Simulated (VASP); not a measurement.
# TiNCl (Pmmn) in VASP: single point with r2SCAN

Aim: the single point of TiNCl with r2SCAN.

All numbers are computed with VASP 6.6.1; they aren't measurements. Logs are shortened: lines on timing, memory, paths and dates and some standing lists are left out, and cuts for length are marked.

## (1) The cell of the first run

It takes space group Pmmn (No. 59, orthorhombic). Conventional cell: a = 3.262 Å, b = 3.929 Å, c = 8.137 Å, α = 90.00°, β = 90.00°, γ = 90.00°. Ti (site symmetry mm2) has 4 N at 1.99 to 2.01 Å and 2 Cl at 2.45 Å within 2.6 Å. Within 2.7 Å of N (site symmetry mm2) lie 4 Ti at 1.99 to 2.01 Å and 4 N at 2.66 Å. Within 3.4 Å of Cl (site symmetry mm2) lie 2 Ti at 2.45 Å and 5 N at 2.98 to 3.40 Å and 2 Cl at 3.26 Å.

## (2) Single point, r2SCAN

File POSCAR:

```
TiNCl
1.0
    3.2622267974      0.0000000000      0.0000000000
    0.0000000000      3.9287361441      0.0000000000
    0.0000000000      0.0000000000      8.1370948498
Ti N Cl
2 2 2
Direct
    0.5000000000      0.0000000000      0.0951225661
    0.0000000000      0.5000000000      0.9048774339
    0.0000000000      0.0000000000      0.9548401726
    0.5000000000      0.5000000000      0.0451598274
    0.5000000000      0.5000000000      0.6794775788
    0.0000000000      0.0000000000      0.3205224212
```

File INCAR.step1:

```
SYSTEM = TiNCl
PREC = Accurate
ENCUT = 520
ISMEAR = 0
SIGMA = 0.02
LREAL = .FALSE.
LASPH = .TRUE.
NELM = 60
NBANDS = 33
GGA = PE
ALGO = Normal
EDIFF = 1E-4
LWAVE = .TRUE.
LCHARG = .FALSE.
```

File INCAR.step2:

```
SYSTEM = TiNCl
PREC = Accurate
ENCUT = 520
EDIFF = 1E-6
ISMEAR = 0
SIGMA = 0.02
LREAL = .FALSE.
LASPH = .TRUE.
NELM = 60
ALGO = Normal
ISIF = 2
LWAVE = .FALSE.
LCHARG = .FALSE.
METAGGA = R2SCAN
LMIXTAU = .TRUE.
NBANDS = 33
ISTART = 1
```

File KPOINTS:

```
Automatic mesh
0
G
  8 8 4
  0 0 0
```

Potentials or basis: VASP PAW PBE potentials, release 64 (Ti_sv, N, Cl).

Run with:

```console
cat potpaw_PBE.64/Ti_sv/POTCAR potpaw_PBE.64/N/POTCAR potpaw_PBE.64/Cl/POTCAR > POTCAR
cp INCAR.step1 INCAR
mpirun -np 1 vasp_std > vasp.out
cp INCAR.step2 INCAR
mpirun -np 1 vasp_std > vasp.out
```

OUTCAR:

```text
SYSTEM = TiNCl
   PREC = Accurate
   ENCUT = 520
   EDIFF = 1E-6
   ISMEAR = 0
   LREAL = .FALSE.
   LASPH = .TRUE.
   NELM = 60
   ISIF = 2
   METAGGA = R2SCAN
   ISTART = 1

 ion  position               nearest neighbor table
   1  0.500  0.000  0.095-   3 1.99   3 1.99   4 2.01   4 2.01   6 2.45   6 2.45
   2  0.000  0.500  0.905-   4 1.99   4 1.99   3 2.01   3 2.01   5 2.45   5 2.45
   3  0.000  0.000  0.955-   1 1.99   1 1.99   2 2.01   2 2.01
   4  0.500  0.500  0.045-   2 1.99   2 1.99   1 2.01   1 2.01
   5  0.500  0.500  0.679-   2 2.45   2 2.45
   6  0.000  0.000  0.321-   1 2.45   1 2.45

  LATTYP: Found a simple orthorhombic cell.
 ALAT       =     3.2622267974
 B/A-ratio  =     1.2043111617
 C/A-ratio  =     2.4943375661

  Lattice vectors:

 A1 = (   3.2622267974,   0.0000000000,   0.0000000000)
 A2 = (   0.0000000000,   3.9287361441,   0.0000000000)
 A3 = (   0.0000000000,   0.0000000000,   8.1370948498)

Analysis of symmetry for initial positions (statically):
=====================================================================
 Subroutine PRICEL returns:
 Original cell was already a primitive cell.

 Routine SETGRP: Setting up the symmetry group for a
 simple orthorhombic supercell.

 Subroutine GETGRP returns: Found  8 space group operations
 (whereof  4 operations were pure point group operations)
 out of a pool of  8 trial point group operations.

The static configuration has the point symmetry C_2v.
 The point group associated with its full space group is D_2h.

Analysis of symmetry for dynamics (positions and initial velocities):
=====================================================================
 Subroutine PRICEL returns:
 Original cell was already a primitive cell.

 Routine SETGRP: Setting up the symmetry group for a
 simple orthorhombic supercell.

 Subroutine GETGRP returns: Found  8 space group operations
 (whereof  4 operations were pure point group operations)
 out of a pool of  8 trial point group operations.

The dynamic configuration has the point symmetry C_2v.
 The point group associated with its full space group is D_2h.

 Subroutine INISYM returns: Found  8 space group operations
 (whereof  4 operations are pure point group operations),
 and found     1 'primitive' translations

----------------------------------------------------------------------------------------

                                     Primitive cell

  volume of cell :     104.2885

  direct lattice vectors                    reciprocal lattice vectors
     3.262226797  0.000000000  0.000000000     0.306539080  0.000000000  0.000000000
     0.000000000  3.928736144  0.000000000     0.000000000  0.254534783  0.000000000
     0.000000000  0.000000000  8.137094850     0.000000000  0.000000000  0.122893983

  length of vectors
     3.262226797  3.928736144  8.137094850     0.306539080  0.254534783  0.122893983

  position of ions in fractional coordinates (direct lattice)
     0.500000000  0.000000000  0.095122566
     0.000000000  0.500000000  0.904877434
     0.000000000  0.000000000  0.954840173
     0.500000000  0.500000000  0.045159827
     0.500000000  0.500000000  0.679477579
     0.000000000  0.000000000  0.320522421

  ion indices of the primitive-cell ions
   primitive index   ion index
                 1           1
                 2           2
                 3           3
                 4           4
                 5           5
                 6           6

----------------------------------------------------------------------------------------

 KPOINTS: Automatic mesh

Automatic generation of k-mesh.
 Grid dimensions read from file:
 generate k-points for:    8    8    4

 Generating k-lattice:

  Cartesian coordinates                     Fractional coordinates (reciprocal lattice)
     0.038317385  0.000000000  0.000000000     0.125000000  0.000000000  0.000000000
     0.000000000  0.031816848  0.000000000     0.000000000  0.125000000  0.000000000
     0.000000000  0.000000000  0.030723496     0.000000000  0.000000000  0.250000000

  Length of vectors
     0.038317385  0.031816848  0.030723496

  Shift w.r.t. Gamma in fractional coordinates (k-lattice)
     0.000000000  0.000000000  0.000000000

 Subroutine IBZKPT returns following result:
 ===========================================

 Found     75 irreducible k-points:

 Following reciprocal coordinates:
            Coordinates               Weight
  0.000000  0.000000  0.000000      1.000000
  0.125000  0.000000  0.000000      2.000000
  0.250000  0.000000  0.000000      2.000000
  0.375000  0.000000  0.000000      2.000000
  0.500000  0.000000  0.000000      1.000000
  0.000000  0.125000  0.000000      2.000000
[... 16 lines left out ...]
  0.250000  0.500000  0.000000      2.000000
  0.375000  0.500000  0.000000      2.000000
 [... further k-points ...]
   k-points           NKPTS =     75   k-points in BZ     NKDIM =     75   number of bands    NBANDS=     33
   number of dos      NEDOS =    301   number of ions     NIONS =      6
   total plane-waves  NPLWV =  46080
   dimension x,y,z NGX =    24 NGY =   30 NGZ =   64
   dimension x,y,z NGXF=    48 NGYF=   60 NGZF=  128
   ions per type =               2   2   2
   NGX,Y,Z   is equivalent  to a cutoff of  12.23, 12.69, 13.08 a.u.
   NGXF,Y,Z  is equivalent  to a cutoff of  24.46, 25.39, 26.15 a.u.
 SYSTEM =  TiNCl
   PREC   = accura    normal or accurate (medium, high low for compatibility)
   ISTART =      1    job   : 0-new  1-cont  2-samecut
   ICHARG =      0    charge: 1-file 2-atom 10-const
   ISPIN  =      1    spin polarized calculation?
   LNONCOLLINEAR =      F non collinear calculations
   LSORBIT =      F    spin-orbit coupling
   LASPH  =      T    aspherical Exc in radial PAW
   ENCUT  =  520.0 eV  38.22 Ry    6.18 a.u.   6.07  7.30 15.13*2*pi/ulx,y,z
   NELM   =     60;   NELMIN=  2; NELMDL=  0     # of ELM steps
   EDIFF  = 0.1E-05   stopping-criterion for ELM
   LREAL  =      F    real-space projection
   EDIFFG = 0.1E-04   stopping-criterion for IOM
   NSW    =      0    number of steps for IOM
   IBRION =     -1    ionic relax: 0-MD 1-quasi-New 2-CG
   NFREE  =      0    steps in history (QN), initial steepest desc. (CG)
   ISIF   =      2    stress and relaxation
   ISYM   =      2    0-nonsym 1-usesym 2-fastsym
   POTIM  = 0.5000    time-step for ionic-motion
   TEBEG  =    0.0;   TEEND  =   0.0 temperature during run
   PSTRESS=    0.0 pullay stress
   NELECT =      48.0000    total number of electrons
   NUPDOWN=      -1.0000    fix difference up-down
   EMIN   =  10.00;   EMAX   =-10.00  energy-range for DOS
   EFERMI =   0.00;   METHOD = LEGACY
   ISMEAR =     0;   SIGMA  =   0.02  broadening in eV -4-tet -1-fermi 0-gaus
   EFERMI_NEDOS =   21; number of points for ismear=-14 and -15
   IALGO  =     38    algorithm
   IMIX   =      4    mixing-type and parameters
     AMIX     =   0.40;   BMIX     =  1.00
     AMIX_MAG =   1.60;   BMIX_MAG =  1.00
  volume/ion in A,a.u.               =      17.38       117.30
  Fermi-wavevector in a.u.,A,eV,Ry     =   1.263988  2.388592 21.737577  1.597667
  Thomas-Fermi vector in A             =   2.397317
   LORBIT       =      0    0 simple, 1 ext, 2 COOP (PROOUT), +10 PAW based schemes
   METAGGA = R2SCAN    functional components
   LHFCALC =     F    Hartree Fock is set to
   AEXX    =    0.0000 exact exchange contribution
   IVDW    =     0    specifies the selected vdW correction
   LEPSILON=     F    determine dielectric tensor
   LRPA    =     F    only Hartree local field effects (RPA)
 non-spin polarized calculation
 Gauss-broadening in eV      SIGMA  =   0.02
  energy-cutoff  :      520.00
  volume of cell :      104.29
 maximum number of plane-waves:      2840
   NGX = 13   NGY = 15   NGZ = 31

 number of electron      48.0000007 magnetization

 Free energy of the ion-electron system (eV)
  ---------------------------------------------------
  ext. energy  EPLUGINS =         0.00000000
  ---------------------------------------------------
  free energy    TOTEN  =       -67.24859723 eV

  energy without entropy =      -67.24859723  energy(sigma->0) =      -67.24859723

 E-fermi :   3.3208     XC(G=0): -10.0203

 val. band max:        3.1523943922   @ k =   0.0000   0.0000   0.0000
 cond. band min:       4.0680790887   @ k =   0.0000   0.0000   0.0000
 fundamental gap:      0.9156846964
 Fermi energy:         3.3207707822

 k-point     1 :       0.0000    0.0000    0.0000
  band No.  band energies     occupation
      1     -56.4996      2.00000
      2     -56.4271      2.00000
      3     -31.8023      2.00000
      4     -31.7705      2.00000
      5     -31.6556      2.00000
      6     -31.6447      2.00000
[... 25 lines left out ...]
     32       7.9192      0.00000
     33       7.9619      0.00000

 k-point     2 :       0.1250    0.0000    0.0000
  band No.  band energies     occupation
      1     -56.4950      2.00000
      2     -56.4280      2.00000
      3     -31.8016      2.00000
      4     -31.7592      2.00000
      5     -31.6991      2.00000
      6     -31.6236      2.00000
[... 25 lines left out ...]
     32       7.8714      0.00000
     33       8.0361      0.00000

 k-point     3 :       0.2500    0.0000    0.0000
  band No.  band energies     occupation
      1     -56.4828      2.00000
      2     -56.4314      2.00000
      3     -31.8071      2.00000
      4     -31.7649      2.00000
      5     -31.7280      2.00000
      6     -31.6119      2.00000
[... 25 lines left out ...]
     32       7.5166      0.00000
     33       7.9708      0.00000

 k-point     4 :       0.3750    0.0000    0.0000
  band No.  band energies     occupation
      1     -56.4665      2.00000
      2     -56.4387      2.00000
      3     -31.8287      2.00000
      4     -31.8221      2.00000
      5     -31.6833      2.00000
      6     -31.6087      2.00000
[... 673 lines left out ...]
     32       8.4167      0.00000
     33       9.3869      0.00000

 k-point    23 :       0.2500    0.5000    0.0000
  band No.  band energies     occupation
      1     -56.4559      2.00000
      2     -56.4559      2.00000
      3     -31.8537      2.00000
      4     -31.8537      2.00000
      5     -31.6785      2.00000
      6     -31.6785      2.00000
[... 25 lines left out ...]
     32       8.0363      0.00000
     33       9.6104      0.00000

 k-point    24 :       0.3750    0.5000    0.0000
  band No.  band energies     occupation
      1     -56.4514      2.00000
      2     -56.4514      2.00000
      3     -31.8785      2.00000
      4     -31.8785      2.00000
      5     -31.6938      2.00000
      6     -31.6938      2.00000
[... 25 lines left out ...]
     32       7.6222      0.00000
     33       9.6381      0.00000

 [... further k-points ...]

------------------------ aborting loop because EDIFF is reached ----------------------------------------

  FORCE on cell =-STRESS in cart. coord.  units (eV):
  Direction    XX          YY          ZZ          XY          YZ          ZX
  --------------------------------------------------------------------------------------
  -------------------------------------------------------------------------------------
  Total        0.3015501      0.3854013      0.1120737      0.0000000      0.0000000      0.0000000
  in kB        4.6326951      5.9208958      1.7217817      0.0000000      0.0000000      0.0000000
  external PRESSURE =       4.0917909 kB  Pullay stress =       0.0000000 kB

 VOLUME and BASIS-vectors are now :
 -----------------------------------------------------------------------------
  energy-cutoff  :      520.00
  volume of cell :      104.29
      direct lattice vectors                 reciprocal lattice vectors
     3.262226797  0.000000000  0.000000000     0.306539080  0.000000000  0.000000000
     0.000000000  3.928736144  0.000000000     0.000000000  0.254534783  0.000000000
     0.000000000  0.000000000  8.137094850     0.000000000  0.000000000  0.122893983

 POSITION                                       TOTAL-FORCE (eV/Angst)
 -----------------------------------------------------------------------------------
      1.63111      0.00000      0.77402         0.000000      0.000000      0.119919
      0.00000      1.96437      7.36307         0.000000      0.000000     -0.119919
      0.00000      0.00000      7.76963         0.000000      0.000000     -0.071936
      1.63111      1.96437      0.36747         0.000000      0.000000      0.071936
      1.63111      1.96437      5.52897         0.000000      0.000000      0.004482
      0.00000      0.00000      2.60812         0.000000      0.000000     -0.004482
 -----------------------------------------------------------------------------------
    total drift:                                0.000000      0.000000      0.000000

  FREE ENERGIE OF THE ION-ELECTRON SYSTEM (eV)
  ---------------------------------------------------
  free  energy   TOTEN  =       -67.2485972328 eV

  energy  without entropy=      -67.2485972328  energy(sigma->0) =      -67.24859723
```

Wall time 11 min (1 thread of Intel Xeon Platinum 8259CL at 2.50GHz (Skylake/Cascade Lake), shared host); peak memory 0.36 GiB.

Results:

```
Free energy            : -67.2486 eV
Pressure               : 0.4 GPa
Largest force          : 0.120 eV/Å
Band gap on the k mesh : 0.92 eV
```

Forces on the atoms (eV/Å):
```
Ti   0.000  0.000  0.120
Ti   0.000  0.000 -0.120
N    0.000  0.000 -0.072
N    0.000  0.000  0.072
Cl   0.000  0.000  0.004
Cl   0.000  0.000 -0.004
```

Stress tensor (GPa, compression positive):
```
0.46 0.00 0.00
0.00 0.59 0.00
0.00 0.00 0.17
```

Caveat: the PAW data sets were made with another functional, which shifts forces and pressure a little. A k mesh can miss the band edges.
